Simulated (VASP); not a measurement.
# K8Zn8BiF23 (a cell with a defect) (Bi_F) in VASP: single point with LDA

Aim: the single point of K8Zn8BiF23 (a cell with a defect) (Bi_F) with LDA.

Program: VASP 6.6.1. These are calculated values, not measurements. Logs are shortened: lines on timing, memory, paths and dates and some standing lists are left out, and cuts for length are marked.

**1. The cell of the first run**

The cell holds a defect, 40 atoms: a = 7.947 Å, b = 7.947 Å, c = 7.947 Å, α = 90.00°, β = 90.00°, γ = 90.00°.

**2. Single point, LDA**

Contents of INCAR:

```
ALGO = Normal ; EDIFF = 1E-6
ENCUT = 520 ; ISIF = 2
ISMEAR = -1 ; LASPH = True
LCHARG = False ; LREAL = Auto
LWAVE = False ; NBANDS = 198
NELECT = 346.0 ; NELM = 60
PREC = Accurate ; SIGMA = 0.01
```

Contents of KPOINTS:

```
k-points
0
Gamma
  1 1 1
```

Contents of POSCAR:

```
K8Zn8BiF23
1.0
    7.9470476261      0.0000000000      0.0000000000
    0.0000000000      7.9470476261      0.0000000000
    0.0000000000      0.0000000000      7.9470476261
K Zn F Bi
8 8 23 1
Direct
   -0.0140985841      0.0004206430     -0.0060565847
    0.0038043945      0.0003798099      0.4923680176
    0.0129696667      0.5003699548      0.0169730696
   -0.0457801179      0.5003841625      0.4891492607
    0.4772906923      0.0004161610     -0.0285650700
    0.5235764014      0.0004013597      0.4918519353
    0.5099597418      0.5003520080     -0.0057189645
    0.5482609978      0.5004100012      0.6147654929
    0.2392213665      0.2353000031      0.2321539560
    0.2475367235      0.2507486662      0.7300632904
    0.2391910021      0.7654832710      0.2320840052
    0.2475372485      0.7500601973      0.7300657031
    0.7314750484      0.2487478222      0.2494385788
    0.7603728804      0.2456209386      0.7543899832
    0.7314698662      0.7520464170      0.2494335765
    0.7603838299      0.7551600158      0.7544021646
   -0.0259069081      0.2531361587      0.2573991681
    0.2022658969      0.0003944693      0.2071936454
    0.2153631952      0.2472695868     -0.0255853028
   -0.0019815969      0.2618376996      0.7100093051
    0.2249697002      0.0004029174      0.7794863562
    0.2669765460      0.1670697973      0.5088480307
   -0.0259136495      0.7476344152      0.2574764014
    0.2152236021      0.7535525161     -0.0256017501
   -0.0019823138      0.7389395563      0.7099286418
    0.2685643992      0.5004046147      0.7759881287
    0.2670220284      0.8337214241      0.5088519113
    0.5080803557      0.1755627714      0.2161180013
    0.7765000178      0.0003984184      0.2792720472
    0.7607404573      0.2320972118     -0.0045357352
    0.5081009319      0.2399018127      0.7688051535
    0.7645539027      0.0003897975      0.7317849180
    0.7268188632      0.2666934560      0.5064640027
    0.5080852114      0.8252051785      0.2160643547
    0.7505955639      0.5003901093      0.2207815521
    0.7608675395      0.7686827561     -0.0045291509
    0.5081077961      0.7608637632      0.7688855573
    0.7824784597      0.5003857538      0.7944978776
    0.7267947526      0.7341115590      0.5064692697
    0.3273306207      0.5004118016      0.3467849034
```

Potentials or basis: VASP PAW LDA potentials, release 64 (K_sv, Zn, F, Bi_d).

Launch:

```bash
$ cat potpaw_LDA.64/K_sv/POTCAR potpaw_LDA.64/Zn/POTCAR potpaw_LDA.64/F/POTCAR potpaw_LDA.64/Bi_d/POTCAR > POTCAR
$ mpirun -np 1 vasp_gam > vasp.out
```

OUTCAR:

```text
EDIFF = 1E-6
   ENCUT = 520
   ISIF = 2
   ISMEAR = -1
   LASPH = True
   LREAL = Auto
   NELECT = 346.0
   NELM = 60
   PREC = Accurate

 ion  position               nearest neighbor table
   1  0.986  0.000  0.994-  18 2.41  21 2.55  36 2.57  30 2.57  24 2.68  19 2.68  32 2.73  29 2.81
                            14 3.26  16 3.26  11 3.33   9 3.33
   2  0.004  0.000  0.492-  29 2.48  22 2.48  27 2.48  32 2.69  25 2.70  20 2.70  23 2.75  17 2.75
                            18 2.76   9 3.36  11 3.36  12 3.36  10 3.36
   3  0.013  0.500  0.017-  38 2.55  24 2.60  19 2.60  35 2.64  17 2.76  23 2.76  26 2.79  11 3.25
                             9 3.25  40 3.62   4 3.78
   4  0.954  0.500  0.489-  33 2.59  39 2.60  25 2.61  20 2.61  35 2.68  23 2.70  17 2.70  38 2.78
                            40 3.17  13 3.28  15 3.28  14 3.30  16 3.30   8 3.38   3 3.78
   5  0.477  0.000  0.971-  34 2.40  28 2.40  37 2.51  31 2.51  21 2.52  10 3.31  12 3.31   9 3.37
                            11 3.37
   6  0.524  0.000  0.492-  27 2.44  22 2.44  28 2.60  34 2.60  29 2.63  39 2.66  33 2.66  32 2.70
                            13 3.21  15 3.22  14 3.42  16 3.42
   7  0.510  0.500  0.994-  26 2.59  35 2.63  38 2.69  37 2.74  31 2.74   8 3.03  40 3.16  13 3.35
                            15 3.35  14 3.42  16 3.42
   8  0.548  0.500  0.615-  38 2.35  37 2.43  31 2.43  39 2.49  33 2.49  26 2.57  40 2.76  16 2.86
                            14 2.86   7 3.03  12 3.24  10 3.24   4 3.38
   9  0.239  0.235  0.232-  18 1.90  19 2.06  17 2.12  28 2.19  22 2.28  40 2.40   3 3.25   1 3.33
                             2 3.36   5 3.37
  10  0.248  0.251  0.730-  22 1.89  19 1.96  20 1.99  26 2.02  21 2.04  31 2.10   8 3.24   5 3.31
                             2 3.36
  11  0.239  0.765  0.232-  18 1.90  24 2.06  23 2.12  34 2.19  27 2.28  40 2.40   3 3.25   1 3.33
                             2 3.36   5 3.37
  12  0.248  0.750  0.730-  27 1.89  24 1.96  25 1.99  26 2.02  21 2.04  37 2.10   8 3.24   5 3.31
                             2 3.36
  13  0.731  0.249  0.249-  28 1.89  17 1.93  35 2.02  29 2.02  30 2.04  33 2.05   6 3.21   4 3.28
                             7 3.35
  14  0.760  0.246  0.754-  30 1.92  20 1.93  32 1.96  33 2.00  31 2.01  38 2.06   8 2.86   1 3.26
                             4 3.30   6 3.42   7 3.42
  15  0.731  0.752  0.249-  34 1.89  23 1.93  35 2.02  29 2.02  36 2.04  39 2.05   6 3.22   4 3.28
                             7 3.35
  16  0.760  0.755  0.754-  36 1.92  25 1.93  32 1.96  39 2.00  37 2.01  38 2.06   8 2.86   1 3.26
                             4 3.30   6 3.42   7 3.42
  17  0.974  0.253  0.257-  13 1.93   9 2.12   4 2.70   2 2.75   3 2.76
  18  0.202  0.000  0.207-  11 1.90   9 1.90   1 2.41   2 2.76
  19  0.215  0.247  0.974-  10 1.96   9 2.06   3 2.60   1 2.68
  20  0.998  0.262  0.710-  14 1.93  10 1.99   4 2.61   2 2.70
  21  0.225  0.000  0.779-  12 2.04  10 2.04   5 2.52   1 2.55
  22  0.267  0.167  0.509-  10 1.89   9 2.28   6 2.44   2 2.48
  23  0.974  0.748  0.257-  15 1.93  11 2.12   4 2.70   2 2.75   3 2.76
  24  0.215  0.754  0.974-  12 1.96  11 2.06   3 2.60   1 2.68
  25  0.998  0.739  0.710-  16 1.93  12 1.99   4 2.61   2 2.70
  26  0.269  0.500  0.776-  12 2.02  10 2.02   8 2.57   7 2.59   3 2.79
  27  0.267  0.834  0.509-  12 1.89  11 2.28   6 2.44   2 2.48
  28  0.508  0.176  0.216-  13 1.89   9 2.19   5 2.40   6 2.60
  29  0.777  0.000  0.279-  13 2.02  15 2.02   2 2.48   6 2.63   1 2.81
  30  0.761  0.232  0.995-  14 1.92  13 2.04   1 2.57
  31  0.508  0.240  0.769-  14 2.01  10 2.10   8 2.43   5 2.51   7 2.74
  32  0.765  0.000  0.732-  16 1.96  14 1.96   2 2.69   6 2.70   1 2.73
  33  0.727  0.267  0.506-  14 2.00  13 2.05   8 2.49   4 2.59   6 2.66
  34  0.508  0.825  0.216-  15 1.89  11 2.19   5 2.40   6 2.60
  35  0.751  0.500  0.221-  13 2.02  15 2.02   7 2.63   3 2.64   4 2.68
  36  0.761  0.769  0.995-  16 1.92  15 2.04   1 2.57
  37  0.508  0.761  0.769-  16 2.01  12 2.10   8 2.43   5 2.51   7 2.74
  38  0.782  0.500  0.794-  14 2.06  16 2.06   8 2.35   3 2.55   7 2.69   4 2.78
  39  0.727  0.734  0.506-  16 2.00  15 2.05   8 2.49   4 2.60   6 2.66
  40  0.327  0.500  0.347-   9 2.40  11 2.40   8 2.76   7 3.16   4 3.17   3 3.62

  LATTYP: Found a simple cubic cell.
 ALAT       =     7.9470476261

  Lattice vectors:

 A1 = (   7.9470476261,   0.0000000000,   0.0000000000)
 A2 = (   0.0000000000,   7.9470476261,   0.0000000000)
 A3 = (   0.0000000000,   0.0000000000,   7.9470476261)

Analysis of symmetry for initial positions (statically):
=====================================================================
 Subroutine PRICEL returns:
 Original cell was already a primitive cell.

 Routine SETGRP: Setting up the symmetry group for a
 simple cubic supercell.

 Subroutine GETGRP returns: Found  1 space group operations
 (whereof  1 operations were pure point group operations)
 out of a pool of 48 trial point group operations.

The static configuration has the point symmetry C_1 .

Analysis of symmetry for dynamics (positions and initial velocities):
[... 124 lines left out ...]
 Generating k-lattice:

  Cartesian coordinates                     Fractional coordinates (reciprocal lattice)
     0.125832894  0.000000000  0.000000000     1.000000000  0.000000000  0.000000000
     0.000000000  0.125832894  0.000000000     0.000000000  1.000000000  0.000000000
     0.000000000  0.000000000  0.125832894     0.000000000  0.000000000  1.000000000

  Length of vectors
     0.125832894  0.125832894  0.125832894

  Shift w.r.t. Gamma in fractional coordinates (k-lattice)
     0.000000000  0.000000000  0.000000000

 Subroutine IBZKPT returns following result:
 ===========================================

 Found      1 irreducible k-points:

 Following reciprocal coordinates:
            Coordinates               Weight
  0.000000  0.000000  0.000000      1.000000
   k-points           NKPTS =      1   k-points in BZ     NKDIM =      1   number of bands    NBANDS=    198
   number of dos      NEDOS =    301   number of ions     NIONS =     40
   total plane-waves  NPLWV = 216000
   dimension x,y,z NGX =    60 NGY =   60 NGZ =   60
   dimension x,y,z NGXF=   120 NGYF=  120 NGZF=  120
   ions per type =               8   8  23   1
   NGX,Y,Z   is equivalent  to a cutoff of  12.55, 12.55, 12.55 a.u.
   NGXF,Y,Z  is equivalent  to a cutoff of  25.10, 25.10, 25.10 a.u.
 SYSTEM =  unknown system
   PREC   = accura    normal or accurate (medium, high low for compatibility)
   ISTART =      0    job   : 0-new  1-cont  2-samecut
   ICHARG =      2    charge: 1-file 2-atom 10-const
   ISPIN  =      1    spin polarized calculation?
   LNONCOLLINEAR =      F non collinear calculations
   LSORBIT =      F    spin-orbit coupling
   LASPH  =      T    aspherical Exc in radial PAW
   ENCUT  =  520.0 eV  38.22 Ry    6.18 a.u.  14.78 14.78 14.78*2*pi/ulx,y,z
   NELM   =     60;   NELMIN=  2; NELMDL= -5     # of ELM steps
   EDIFF  = 0.1E-05   stopping-criterion for ELM
   LREAL  =      T    real-space projection
   EDIFFG = 0.1E-04   stopping-criterion for IOM
   NSW    =      0    number of steps for IOM
   IBRION =     -1    ionic relax: 0-MD 1-quasi-New 2-CG
   NFREE  =      0    steps in history (QN), initial steepest desc. (CG)
   ISIF   =      2    stress and relaxation
   ISYM   =      2    0-nonsym 1-usesym 2-fastsym
   POTIM  = 0.5000    time-step for ionic-motion
   TEBEG  =    0.0;   TEEND  =   0.0 temperature during run
   PSTRESS=    0.0 pullay stress
   NELECT =     346.0000    total number of electrons
   NUPDOWN=      -1.0000    fix difference up-down
   EMIN   =  10.00;   EMAX   =-10.00  energy-range for DOS
   EFERMI =   0.00;   METHOD = LEGACY
   ISMEAR =    -1;   SIGMA  =   0.01  broadening in eV -4-tet -1-fermi 0-gaus
   EFERMI_NEDOS =   21; number of points for ismear=-14 and -15
   IALGO  =     38    algorithm
   IMIX   =      4    mixing-type and parameters
     AMIX     =   0.40;   BMIX     =  1.00
     AMIX_MAG =   1.60;   BMIX_MAG =  1.00
  volume/ion in A,a.u.               =      12.55        84.67
  Fermi-wavevector in a.u.,A,eV,Ry     =   1.446198  2.732918 28.456425  2.091488
  Thomas-Fermi vector in A             =   2.564294
   LORBIT       =      0    0 simple, 1 ext, 2 COOP (PROOUT), +10 PAW based schemes
   GGA     = CA    functional components
   LHFCALC =     F    Hartree Fock is set to
   AEXX    =    0.0000 exact exchange contribution
   IVDW    =     0    specifies the selected vdW correction
   LEPSILON=     F    determine dielectric tensor
   LRPA    =     F    only Hartree local field effects (RPA)
 non-spin polarized calculation
  energy-cutoff  :      520.00
  volume of cell :      501.90
 maximum number of plane-waves:      6759
 NGX is ok and might be reduce to    60
   NGX = 29   NGY = 29   NGZ = 29

 number of electron     345.9999872 magnetization

 Free energy of the ion-electron system (eV)
  ---------------------------------------------------
  ext. energy  EPLUGINS =         0.00000000
  ---------------------------------------------------
  free energy    TOTEN  =      -170.68904366 eV

  energy without entropy =     -170.68904366  energy(sigma->0) =     -170.68904366

 E-fermi :   3.6403     XC(G=0): -11.1544

 val. band max:        3.3589492808   @ k =   0.0000   0.0000   0.0000
 cond. band min:       3.9283816620   @ k =   0.0000   0.0000   0.0000
 fundamental gap:      0.5694323811
 Fermi energy:         3.6402529443

 k-point     1 :       0.0000    0.0000    0.0000
  band No.  band energies     occupation
      1     -27.1504      2.00000
      2     -26.8998      2.00000
      3     -26.7717      2.00000
      4     -26.7431      2.00000
      5     -26.7231      2.00000
      6     -26.5762      2.00000
[... 177 lines left out ...]
    184       8.1889      0.00000
    185       8.3518      0.00000
 [bands above 185 left out]

------------------------ aborting loop because EDIFF is reached ----------------------------------------

  FORCE on cell =-STRESS in cart. coord.  units (eV):
  Direction    XX          YY          ZZ          XY          YZ          ZX
  --------------------------------------------------------------------------------------
  -------------------------------------------------------------------------------------
  Total       40.1065393     42.7535346     39.8685480      0.0090864     -0.0057108      5.1808068
  in kB      128.0289915    136.4787891    127.2692705      0.0290058     -0.0182301     16.5382873
  external PRESSURE =     130.5923504 kB  Pullay stress =       0.0000000 kB

 VOLUME and BASIS-vectors are now :
 -----------------------------------------------------------------------------
  energy-cutoff  :      520.00
  volume of cell :      501.90
      direct lattice vectors                 reciprocal lattice vectors
     7.947047626  0.000000000  0.000000000     0.125832894  0.000000000  0.000000000
     0.000000000  7.947047626  0.000000000     0.000000000  0.125832894  0.000000000
     0.000000000  0.000000000  7.947047626     0.000000000  0.000000000  0.125832894

 POSITION                                       TOTAL-FORCE (eV/Angst)
 -----------------------------------------------------------------------------------
      7.83501      0.00334      7.89892        -0.020723     -0.000858     -0.014264
      0.03023      0.00302      3.91287        -0.020111     -0.001089      0.015357
      0.10307      3.97646      0.13489         0.011054      0.000221      0.004402
      7.58323      3.97658      3.88729         0.033532      0.000492      0.005794
      3.79305      0.00331      7.72004         0.004076     -0.000170     -0.018754
      4.16089      0.00319      3.90877         0.015396      0.001244      0.019336
[... 32 lines left out ...]
      5.77587      5.83402      4.02494         0.004123      0.009968     -0.036247
      2.60131      3.97680      2.75592         0.000420      0.000957      0.005903
 -----------------------------------------------------------------------------------
    total drift:                                0.001367      0.002997      0.001279

  FREE ENERGIE OF THE ION-ELECTRON SYSTEM (eV)
  ---------------------------------------------------
  free  energy   TOTEN  =      -170.6890436601 eV

  energy  without entropy=     -170.6890436601  energy(sigma->0) =     -170.68904366
```

Run time: 96 s. Hardware: 1 thread of AMD EPYC 9R45 (Zen 5), shared host; peak memory 0.37 GiB.

What came out:

```
Free energy   : -170.6890 eV
Largest force : 0.118 eV/Å
```

Forces on the atoms (eV/Å):
```
K   -0.021 -0.001 -0.014
K   -0.020 -0.001  0.015
K    0.011  0.000  0.004
K    0.034  0.000  0.006
K    0.004  0.000 -0.019
K    0.015  0.001  0.019
K   -0.007  0.001  0.011
K   -0.028  0.001 -0.040
Zn   0.010  0.056  0.021
Zn   0.020  0.051  0.007
Zn   0.011 -0.056  0.022
Zn   0.020 -0.052  0.007
Zn   0.000  0.036  0.016
Zn  -0.019  0.016 -0.020
Zn   0.001 -0.036  0.016
Zn  -0.019 -0.016 -0.019
F    0.068  0.002 -0.004
F   -0.002  0.002  0.002
F    0.001  0.001  0.059
F    0.031  0.007 -0.009
F   -0.008  0.001  0.013
F    0.007 -0.021 -0.116
F    0.066 -0.003 -0.005
F    0.001  0.000  0.058
F    0.029 -0.010 -0.008
F   -0.008  0.000  0.017
F    0.007  0.022 -0.116
F   -0.096 -0.017 -0.005
F    0.007 -0.001 -0.008
F   -0.007  0.002  0.058
F   -0.028 -0.019  0.007
F    0.003 -0.001 -0.007
F    0.004 -0.010 -0.037
F   -0.095  0.018 -0.006
F    0.000  0.001 -0.003
F   -0.007 -0.003  0.060
F   -0.029  0.018  0.007
F    0.039  0.000  0.040
F    0.004  0.010 -0.036
Bi   0.000  0.001  0.006
```

Levels at points of the mesh, in eV from the Fermi level:
```tsv
k point	band 169	band 170	band 171	band 172	band 173	band 174	band 175	band 176	band 177	band 178
(0.00, 0.00, 0.00)	-4.05	-3.83	-1.26	-0.93	-0.28	0.29	2.78	2.93	3.02	3.50
```

Caveat: the k points lie up to 0.79 Å⁻¹ apart; the cell carries a net charge on a neutralising background, which shifts energy and pressure; the cell is charged against a uniform background, so pressure and absolute levels hang on convention; spin-orbit coupling is left out, which moves the levels of the heavy elements.
